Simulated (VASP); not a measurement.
# MgI₂: binding of layers in the RPA

MgI₂, P-3m1 (no. 164), 3 atoms in the cell. PBE, RPA total energies; PAW potentials I_GW, Mg_GW (PBE set).

## Input

INCAR.step1:
```
SYSTEM = MgI2
ALGO = Normal ; EDIFF = 1E-8
ENCUT = 200 ; GGA = PE
ISMEAR = 0 ; KPAR = 8
LASPH = .True. ; LCHARG = .False.
LREAL = .False. ; LWAVE = .True.
PREC = Accurate ; SIGMA = 0.05
```

INCAR.step2, as INCAR.step1 but for:
```
- ALGO = Normal
- LWAVE = .True.
+ AEXX = 1.0
+ AGGAC = 0.0
+ ALDAC = 0.0
+ ALGO = Eigenval
+ LHFCALC = .True.
+ LWAVE = .False.
+ NELM = 1
+ PRECFOCK = Fast
```

INCAR.step3:
```
SYSTEM = MgI2
ALGO = ACFDT ; EDIFF = 1E-8
ENCUT = 200 ; ESF_SPLINES = .True.
GGA = PE ; ISMEAR = 0
LASPH = .True. ; LCHARG = .False.
LREAL = .False. ; LWAVE = .False.
NOMEGA = 8 ; PREC = Accurate
PRECFOCK = Fast ; SIGMA = 0.05
```

KPOINTS.step1:
```
k-points
0
Gamma
  8 8 3
```

KPOINTS.step3:
```
k-points
0
Gamma
  6 6 2
```

POSCAR.step1:
```
MgI2
1.0
    4.1400000000      0.0000000000      0.0000000000
   -2.0700000000      3.5853451717      0.0000000000
    0.0000000000      0.0000000000      6.6300000000
I Mg
2 1
Direct
    0.6666666667      0.3333333333      0.7405731523
    0.3333333333      0.6666666667      0.2594268477
    0.0000000000      0.0000000000      0.0000000000
```

POSCAR.step4:
```
MgI2
1.0
    4.1400000000      0.0000000000      0.0000000000
   -2.0700000000      3.5853451717      0.0000000000
    0.0000000000      0.0000000000      6.7800000000
I Mg
2 1
Direct
    0.6666666667      0.3333333333      0.7463126844
    0.3333333333      0.6666666667      0.2536873156
    0.0000000000      0.0000000000      0.0000000000
```

POSCAR.step7:
```
MgI2
1.0
    4.1400000000      0.0000000000      0.0000000000
   -2.0700000000      3.5853451717      0.0000000000
    0.0000000000      0.0000000000      6.9300000000
I Mg
2 1
Direct
    0.6666666667      0.3333333333      0.7518037518
    0.3333333333      0.6666666667      0.2481962482
    0.0000000000      0.0000000000      0.0000000000
```

POSCAR.step10:
```
MgI2
1.0
    4.1400000000      0.0000000000      0.0000000000
   -2.0700000000      3.5853451717      0.0000000000
    0.0000000000      0.0000000000      7.1300000000
I Mg
2 1
Direct
    0.6666666667      0.3333333333      0.7587657784
    0.3333333333      0.6666666667      0.2412342216
    0.0000000000      0.0000000000      0.0000000000
```

POSCAR.step13:
```
MgI2
1.0
    4.1400000000      0.0000000000      0.0000000000
   -2.0700000000      3.5853451717      0.0000000000
    0.0000000000      0.0000000000      7.4800000000
I Mg
2 1
Direct
    0.6666666667      0.3333333333      0.7700534759
    0.3333333333      0.6666666667      0.2299465241
    0.0000000000      0.0000000000      0.0000000000
```

POSCAR.step16:
```
MgI2
1.0
    4.1400000000      0.0000000000      0.0000000000
   -2.0700000000      3.5853451717      0.0000000000
    0.0000000000      0.0000000000      8.0800000000
I Mg
2 1
Direct
    0.6666666667      0.3333333333      0.7871287129
    0.3333333333      0.6666666667      0.2128712871
    0.0000000000      0.0000000000      0.0000000000
```

POSCAR.step19:
```
MgI2
1.0
    4.1400000000      0.0000000000      0.0000000000
   -2.0700000000      3.5853451717      0.0000000000
    0.0000000000      0.0000000000      9.0800000000
I Mg
2 1
Direct
    0.6666666667      0.3333333333      0.8105726872
    0.3333333333      0.6666666667      0.1894273128
    0.0000000000      0.0000000000      0.0000000000
```

Commands (each step's output is kept before the next begins):
```
cat potpaw_PBE.64/I_GW/POTCAR potpaw_PBE.64/Mg_GW/POTCAR > POTCAR
cp INCAR.step1 INCAR
cp KPOINTS.step1 KPOINTS
cp POSCAR.step1 POSCAR
mpirun -np 8 vasp_std > vasp.out
cp INCAR.step2 INCAR
mpirun -np 8 vasp_std > vasp.out
rm WAVECAR CHG
cp INCAR.step3 INCAR
cp KPOINTS.step3 KPOINTS
mpirun -np 8 vasp_std > vasp.out
rm WAVECAR CHG
cp INCAR.step1 INCAR
cp KPOINTS.step1 KPOINTS
cp POSCAR.step4 POSCAR
mpirun -np 8 vasp_std > vasp.out
cp INCAR.step2 INCAR
mpirun -np 8 vasp_std > vasp.out
rm WAVECAR CHG
cp INCAR.step3 INCAR
cp KPOINTS.step3 KPOINTS
mpirun -np 8 vasp_std > vasp.out
rm WAVECAR CHG
cp INCAR.step1 INCAR
cp KPOINTS.step1 KPOINTS
cp POSCAR.step7 POSCAR
mpirun -np 8 vasp_std > vasp.out
cp INCAR.step2 INCAR
mpirun -np 8 vasp_std > vasp.out
rm WAVECAR CHG
cp INCAR.step3 INCAR
cp KPOINTS.step3 KPOINTS
mpirun -np 8 vasp_std > vasp.out
rm WAVECAR CHG
cp INCAR.step1 INCAR
cp KPOINTS.step1 KPOINTS
cp POSCAR.step10 POSCAR
mpirun -np 8 vasp_std > vasp.out
cp INCAR.step2 INCAR
mpirun -np 8 vasp_std > vasp.out
rm WAVECAR CHG
cp INCAR.step3 INCAR
cp KPOINTS.step3 KPOINTS
mpirun -np 8 vasp_std > vasp.out
rm WAVECAR CHG
cp INCAR.step1 INCAR
cp KPOINTS.step1 KPOINTS
cp POSCAR.step13 POSCAR
mpirun -np 8 vasp_std > vasp.out
cp INCAR.step2 INCAR
mpirun -np 8 vasp_std > vasp.out
rm WAVECAR CHG
cp INCAR.step3 INCAR
cp KPOINTS.step3 KPOINTS
mpirun -np 8 vasp_std > vasp.out
rm WAVECAR CHG
cp INCAR.step1 INCAR
cp KPOINTS.step1 KPOINTS
cp POSCAR.step16 POSCAR
mpirun -np 8 vasp_std > vasp.out
cp INCAR.step2 INCAR
mpirun -np 8 vasp_std > vasp.out
rm WAVECAR CHG
cp INCAR.step3 INCAR
cp KPOINTS.step3 KPOINTS
mpirun -np 8 vasp_std > vasp.out
rm WAVECAR CHG
cp INCAR.step1 INCAR
cp KPOINTS.step1 KPOINTS
cp POSCAR.step19 POSCAR
mpirun -np 8 vasp_std > vasp.out
cp INCAR.step2 INCAR
mpirun -np 8 vasp_std > vasp.out
rm WAVECAR CHG
cp INCAR.step3 INCAR
cp KPOINTS.step3 KPOINTS
mpirun -np 8 vasp_std > vasp.out
```

## Result

- RPA: depth below the longest distance (meV/atom): 33
- PBE: depth below the longest distance (meV/atom): 2

Energy from the last point (meV/atom) against distance:

| A, gap between atomic planes | PBE | Exact exchange, no correlation | RPA |
|---|---|---|---|
| 3.19 | 31.7 | 91.1 | -26.5 |
| 3.34 | 19.8 | 65.1 | -32.1 |
| 3.49 | 11.8 | 46.1 | -32.2 |
| 3.69 | 5.2 | 28.7 | -33.4 |
| 4.04 | 0.2 | 11.9 | -27.5 |
| 4.64 | -1.3 | 2.1 | -13.1 |
| 5.64 | 0 | 0 | 0 |

Distance at the minimum: RPA 3.6 Å, PBE 4.5 Å.

Limits: The depth is counted from 5.6 Å, where layers still attract each other, so it's less than the full binding energy; the mesh of the correlation step is only 6×6×2.

VASP 6.6.1 took 1278 s on 8 cores (Intel Xeon 6975P-C (Granite Rapids)), a shared host.
